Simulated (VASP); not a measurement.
# ZnCu2SiTe4 (I-42m) in VASP: reference runs

Reference runs on ZnCu2SiTe4: the cell as given and a disturbed copy.

All numbers are computed with VASP 6.6.1; they aren't measurements. Logs are shortened: lines on timing, memory, paths and dates and some standing lists are left out, and cuts for length are marked.

### 1 Starting point

It takes space group I-42m (No. 121, tetragonal). The conventional cell has a = 5.977 Å, b = 5.977 Å, c = 11.893 Å, α = 90.00°, β = 90.00°, γ = 90.00°. Te (site symmetry m) has 2 Cu at 2.55 Å and 1 Si at 2.56 Å and 1 Zn at 2.67 Å as nearest neighbours. Zn (site symmetry -42m) has 4 Te at 2.67 Å as nearest neighbours. Around Cu (site symmetry -4) lie 4 Te at 2.55 Å. Around Si (site symmetry -42m) lie 4 Te at 2.56 Å.

The cell comes from a database or a generator and needn't be the stable form of this composition.

### 2 Single point, PBE

Input file INCAR:

```
PREC = Accurate
ENCUT = 520
EDIFF = 1E-7
ISMEAR = -1
SIGMA = 0.05
LREAL = False
LASPH = True
NELM = 100
ALGO = Normal
ISIF = 2
LWAVE = False
LCHARG = False
GGA = PE
NBANDS = 41
```

Input file KPOINTS:

```
Automatic mesh
0
Gamma
  6 6 6
```

Input file POSCAR:

```
ZnCu2SiTe4
1.0
   -2.9885439100      2.9885439100      5.9464164200
    2.9885439100     -2.9885439100      5.9464164200
    2.9885439100      2.9885439100     -5.9464164200
Te Zn Cu Si
4 1 2 1
Direct
    0.1285254800      0.1285254800      0.5162002700
    0.6123252100      0.6123252100      0.4837997300
    0.8714745200      0.3876747900      0.0000000000
    0.3876747900      0.8714745200      0.0000000000
    0.0000000000      0.0000000000      0.0000000000
    0.2500000000      0.7500000000      0.5000000000
    0.7500000000      0.2500000000      0.5000000000
    0.5000000000      0.5000000000      0.0000000000
```

Potentials or basis: VASP PAW PBE potentials, release 64 (Te, Zn, Cu, Si).

Command:

```sh
$ cat potpaw_PBE.64/Te/POTCAR potpaw_PBE.64/Zn/POTCAR potpaw_PBE.64/Cu/POTCAR potpaw_PBE.64/Si/POTCAR > POTCAR
$ mpirun -np 1 vasp_std > vasp.out
```

OUTCAR:

```text
PREC = Accurate
   ENCUT = 520
   EDIFF = 1E-7
   ISMEAR = -1
   LREAL = False
   LASPH = True
   NELM = 100
   ISIF = 2
   GGA = PE

 ion  position               nearest neighbor table
   1  0.129  0.129  0.516-   6 2.55   7 2.55   8 2.56   5 2.67
   2  0.612  0.612  0.484-   6 2.55   7 2.55   8 2.56   5 2.67
   3  0.871  0.388  0.000-   7 2.55   6 2.55   8 2.56   5 2.67
   4  0.388  0.871  0.000-   6 2.55   7 2.55   8 2.56   5 2.67
   5  0.000  0.000  0.000-   1 2.67   3 2.67   4 2.67   2 2.67
   6  0.250  0.750  0.500-   1 2.55   2 2.55   4 2.55   3 2.55
   7  0.750  0.250  0.500-   1 2.55   2 2.55   3 2.55   4 2.55
   8  0.500  0.500  0.000-   2 2.56   1 2.56   3 2.56   4 2.56

  LATTYP: Found a body centered tetragonal cell.
 ALAT       =     5.9770878200
 C/A-ratio  =     1.9897370087

  Lattice vectors:

 A1 = (  -2.9885439100,   2.9885439100,   5.9464164200)
 A2 = (   2.9885439100,  -2.9885439100,   5.9464164200)
 A3 = (   2.9885439100,   2.9885439100,  -5.9464164200)

Analysis of symmetry for initial positions (statically):
=====================================================================
 Subroutine PRICEL returns:
 Original cell was already a primitive cell.

 Routine SETGRP: Setting up the symmetry group for a
 body centered tetragonal supercell.

 Subroutine GETGRP returns: Found  8 space group operations
 (whereof  8 operations were pure point group operations)
 out of a pool of 16 trial point group operations.

The static configuration has the point symmetry D_2d.

Analysis of symmetry for dynamics (positions and initial velocities):
=====================================================================
 Subroutine PRICEL returns:
 Original cell was already a primitive cell.

 Routine SETGRP: Setting up the symmetry group for a
 body centered tetragonal supercell.

 Subroutine GETGRP returns: Found  8 space group operations
 (whereof  8 operations were pure point group operations)
 out of a pool of 16 trial point group operations.

The dynamic configuration has the point symmetry D_2d.

 Subroutine INISYM returns: Found  8 space group operations
 (whereof  8 operations are pure point group operations),
 and found     1 'primitive' translations

----------------------------------------------------------------------------------------

                                     Primitive cell

  volume of cell :     212.4392

  direct lattice vectors                    reciprocal lattice vectors
    -2.988543910  2.988543910  5.946416420     0.000000000  0.167305556  0.084084256
     2.988543910 -2.988543910  5.946416420     0.167305556  0.000000000  0.084084256
     2.988543910  2.988543910 -5.946416420     0.167305556  0.167305556  0.000000000

  length of vectors
     7.295386052  7.295386052  7.295386052     0.187246658  0.187246658  0.236605786

  position of ions in fractional coordinates (direct lattice)
     0.128525480  0.128525480  0.516200270
     0.612325210  0.612325210  0.483799730
     0.871474520  0.387674790  0.000000000
     0.387674790  0.871474520  0.000000000
     0.000000000  0.000000000  0.000000000
     0.250000000  0.750000000  0.500000000
     0.750000000  0.250000000  0.500000000
     0.500000000  0.500000000  0.000000000

  ion indices of the primitive-cell ions
   primitive index   ion index
                 1           1
                 2           2
                 3           3
                 4           4
                 5           5
                 6           6
                 7           7
                 8           8

----------------------------------------------------------------------------------------

 KPOINTS: Automatic mesh

Automatic generation of k-mesh.
 Grid dimensions read from file:
 generate k-points for:    6    6    6

 Generating k-lattice:

  Cartesian coordinates                     Fractional coordinates (reciprocal lattice)
     0.000000000  0.027884259  0.014014043     0.166666667 -0.000000000  0.000000000
     0.027884259  0.000000000  0.014014043    -0.000000000  0.166666667  0.000000000
     0.027884259  0.027884259  0.000000000     0.000000000  0.000000000  0.166666667

  Length of vectors
     0.031207776  0.031207776  0.039434298

  Shift w.r.t. Gamma in fractional coordinates (k-lattice)
     0.000000000  0.000000000  0.000000000

 Subroutine IBZKPT returns following result:
 ===========================================

 Found     30 irreducible k-points:

 Following reciprocal coordinates:
            Coordinates               Weight
  0.000000  0.000000  0.000000      1.000000
  0.166667 -0.000000  0.000000      8.000000
  0.333333 -0.000000  0.000000      8.000000
  0.500000 -0.000000  0.000000      4.000000
  0.166667  0.166667  0.000000      8.000000
  0.333333  0.166667  0.000000     16.000000
[... 16 lines left out ...]
 -0.333333 -0.333333  0.166667      8.000000
 -0.166667 -0.333333  0.166667      8.000000
 [... further k-points ...]
   k-points           NKPTS =     30   k-points in BZ     NKDIM =     30   number of bands    NBANDS=     41
   number of dos      NEDOS =    301   number of ions     NIONS =      8
   total plane-waves  NPLWV = 157464
   dimension x,y,z NGX =    54 NGY =   54 NGZ =   54
   dimension x,y,z NGXF=   108 NGYF=  108 NGZF=  108
   ions per type =               4   1   2   1
   NGX,Y,Z   is equivalent  to a cutoff of  12.31, 12.31, 12.31 a.u.
   NGXF,Y,Z  is equivalent  to a cutoff of  24.61, 24.61, 24.61 a.u.
 SYSTEM =  unknown system
   PREC   = accura    normal or accurate (medium, high low for compatibility)
   ISTART =      0    job   : 0-new  1-cont  2-samecut
   ICHARG =      2    charge: 1-file 2-atom 10-const
   ISPIN  =      1    spin polarized calculation?
   LNONCOLLINEAR =      F non collinear calculations
   LSORBIT =      F    spin-orbit coupling
   LASPH  =      T    aspherical Exc in radial PAW
   ENCUT  =  520.0 eV  38.22 Ry    6.18 a.u.  13.56 13.56 13.56*2*pi/ulx,y,z
   NELM   =    100;   NELMIN=  2; NELMDL= -5     # of ELM steps
   EDIFF  = 0.1E-06   stopping-criterion for ELM
   LREAL  =      F    real-space projection
   EDIFFG = 0.1E-05   stopping-criterion for IOM
   NSW    =      0    number of steps for IOM
   IBRION =     -1    ionic relax: 0-MD 1-quasi-New 2-CG
   NFREE  =      0    steps in history (QN), initial steepest desc. (CG)
   ISIF   =      2    stress and relaxation
   ISYM   =      2    0-nonsym 1-usesym 2-fastsym
   POTIM  = 0.5000    time-step for ionic-motion
   TEBEG  =    0.0;   TEEND  =   0.0 temperature during run
   PSTRESS=    0.0 pullay stress
   NELECT =      62.0000    total number of electrons
   NUPDOWN=      -1.0000    fix difference up-down
   EMIN   =  10.00;   EMAX   =-10.00  energy-range for DOS
   EFERMI =   0.00;   METHOD = LEGACY
   ISMEAR =    -1;   SIGMA  =   0.05  broadening in eV -4-tet -1-fermi 0-gaus
   EFERMI_NEDOS =   21; number of points for ismear=-14 and -15
   IALGO  =     38    algorithm
   IMIX   =      4    mixing-type and parameters
     AMIX     =   0.40;   BMIX     =  1.00
     AMIX_MAG =   1.60;   BMIX_MAG =  1.00
  volume/ion in A,a.u.               =      26.55       179.20
  Fermi-wavevector in a.u.,A,eV,Ry     =   1.085910  2.052072 16.043999  1.179201
  Thomas-Fermi vector in A             =   2.222035
   LORBIT       =      0    0 simple, 1 ext, 2 COOP (PROOUT), +10 PAW based schemes
   GGA     = PE    functional components
   LHFCALC =     F    Hartree Fock is set to
   AEXX    =    0.0000 exact exchange contribution
   IVDW    =     0    specifies the selected vdW correction
   LEPSILON=     F    determine dielectric tensor
   LRPA    =     F    only Hartree local field effects (RPA)
 non-spin polarized calculation
  energy-cutoff  :      520.00
  volume of cell :      212.44
 maximum number of plane-waves:      5751
   NGX = 27   NGY = 27   NGZ = 27

 number of electron      62.0000030 magnetization

 Free energy of the ion-electron system (eV)
  ---------------------------------------------------
  ext. energy  EPLUGINS =         0.00000000
  ---------------------------------------------------
  free energy    TOTEN  =       -27.95623101 eV

  energy without entropy =      -27.95541844  energy(sigma->0) =      -27.95582472

 E-fermi :   5.2668     XC(G=0):  -9.2001

 val. band max:        5.1348411209   @ k =   0.0000   0.0000   0.0000
 cond. band min:       5.3897292379   @ k =   0.5000   0.5000   0.0000
 fundamental gap:      0.2548881169
 Fermi energy:         5.2667836264

 k-point     1 :       0.0000    0.0000    0.0000
  band No.  band energies     occupation
      1      -7.8540      2.00000
      2      -6.2129      2.00000
      3      -6.1880      2.00000
      4      -6.1880      2.00000
      5      -3.0222      2.00000
      6      -2.2422      2.00000
[... 33 lines left out ...]
     40       9.3759      0.00000
     41      10.4894      0.00000

 k-point     2 :       0.1667   -0.0000    0.0000
  band No.  band energies     occupation
      1      -7.7700      2.00000
      2      -6.2963      2.00000
      3      -6.2385      2.00000
      4      -6.2233      2.00000
      5      -2.9418      2.00000
      6      -2.2610      2.00000
[... 33 lines left out ...]
     40       9.3289      0.00000
     41      10.1172      0.00000

 k-point     3 :       0.3333   -0.0000    0.0000
  band No.  band energies     occupation
      1      -7.5468      2.00000
      2      -6.5641      2.00000
      3      -6.3006      2.00000
      4      -6.2873      2.00000
      5      -2.7970      2.00000
      6      -2.2744      2.00000
[... 875 lines left out ...]
      2      -6.6532      2.00000
      3      -6.3249      2.00000
      4      -6.2872      2.00000
      5      -2.7534      2.00000
      6      -2.2746      2.00000
[... 33 lines left out ...]
     40       9.5293      0.00000
     41      10.1259      0.00000

 k-point    24 :      -0.1667   -0.3333    0.1667
  band No.  band energies     occupation
      1      -7.6405      2.00000
      2      -6.5134      2.00000
      3      -6.2934      2.00000
      4      -6.2098      2.00000
      5      -2.8305      2.00000
      6      -2.2743      2.00000
[... 33 lines left out ...]
     40       9.1997      0.00000
     41       9.6957      0.00000

 [... further k-points ...]

------------------------ aborting loop because EDIFF is reached ----------------------------------------

  FORCE on cell =-STRESS in cart. coord.  units (eV):
  Direction    XX          YY          ZZ          XY          YZ          ZX
  --------------------------------------------------------------------------------------
  -------------------------------------------------------------------------------------
  Total        2.3234815      2.3234815      2.2748725      0.0000000     -0.0000000      0.0000000
  in kB       17.5232724     17.5232724     17.1566722      0.0000000     -0.0000000      0.0000000
  external PRESSURE =      17.4010723 kB  Pullay stress =       0.0000000 kB

 VOLUME and BASIS-vectors are now :
 -----------------------------------------------------------------------------
  energy-cutoff  :      520.00
  volume of cell :      212.44
      direct lattice vectors                 reciprocal lattice vectors
    -2.988543910  2.988543910  5.946416420     0.000000000  0.167305556  0.084084256
     2.988543910 -2.988543910  5.946416420     0.167305556  0.000000000  0.084084256
     2.988543910  2.988543910 -5.946416420     0.167305556  0.167305556  0.000000000

 POSITION                                       TOTAL-FORCE (eV/Angst)
 -----------------------------------------------------------------------------------
      1.54269      1.54269     -1.54101        -0.011093     -0.011093     -0.057324
      1.44586      1.44586      4.40541         0.011093      0.011093     -0.057324
     -1.44586      1.44586      7.48743        -0.011093      0.011093      0.057324
      1.44586     -1.44586      7.48743         0.011093     -0.011093      0.057324
      0.00000      0.00000      0.00000         0.000000      0.000000      0.000000
      2.98854      0.00000      2.97321         0.000000      0.000000      0.000000
      0.00000      2.98854      2.97321         0.000000      0.000000      0.000000
      0.00000      0.00000      5.94642         0.000000      0.000000      0.000000
 -----------------------------------------------------------------------------------
    total drift:                                0.000019      0.000019      0.000019

  FREE ENERGIE OF THE ION-ELECTRON SYSTEM (eV)
  ---------------------------------------------------
  free  energy   TOTEN  =       -27.9562310107 eV

  energy  without entropy=      -27.9554184356  energy(sigma->0) =      -27.95582472
```

Run time: 14 min. Hardware: 1 thread of AMD EPYC 7R43 (Zen 3), shared host; peak memory 0.5 GiB.

Results:

```yaml
Free_energy: -27.9562 eV
Pressure: 1.7 GPa
Largest_force: 0.059 eV/Å
Band_gap_on_the_k_mesh: 0.25 eV, indirect (least direct gap 0.27 eV)
```

Forces in eV/Å, atoms in the order of the input:
```
Te  -0.011 -0.011 -0.057
Te   0.011  0.011 -0.057
Te  -0.011  0.011  0.057
Te   0.011 -0.011  0.057
Zn   0.000  0.000  0.000
Cu   0.000  0.000  0.000
Cu   0.000  0.000  0.000
Si   0.000  0.000  0.000
```

Levels at points of the mesh, in eV from the valence-band top:
| k point | band 27 | band 28 | band 29 | band 30 | band 31 | band 32 | band 33 | band 34 | band 35 | band 36 |
| --- | --- | --- | --- | --- | --- | --- | --- | --- | --- | --- |
| (0.00, 0.00, 0.00) | -2.16 | -2.12 | -0.10 | 0.00 | 0.00 | 0.27 | 1.21 | 2.30 | 2.66 | 2.66 |
| (0.50, 0.00, 0.00) | -1.68 | -1.63 | -1.41 | -1.12 | -0.94 | 1.65 | 2.25 | 2.50 | 3.18 | 3.50 |
| (0.50, 0.50, 0.00) | -1.52 | -1.51 | -0.62 | -0.53 | -0.40 | 0.25 | 1.43 | 1.92 | 3.01 | 3.57 |
| (0.50, 0.50, 0.50) | -1.98 | -1.88 | -1.64 | -1.00 | -1.00 | 0.90 | 1.46 | 1.56 | 1.56 | 1.65 |

Caveat: spin-orbit coupling is left out, which moves the levels of the heavy elements. A k mesh can miss the band edges.

(Part 1 of 2 ends here.)
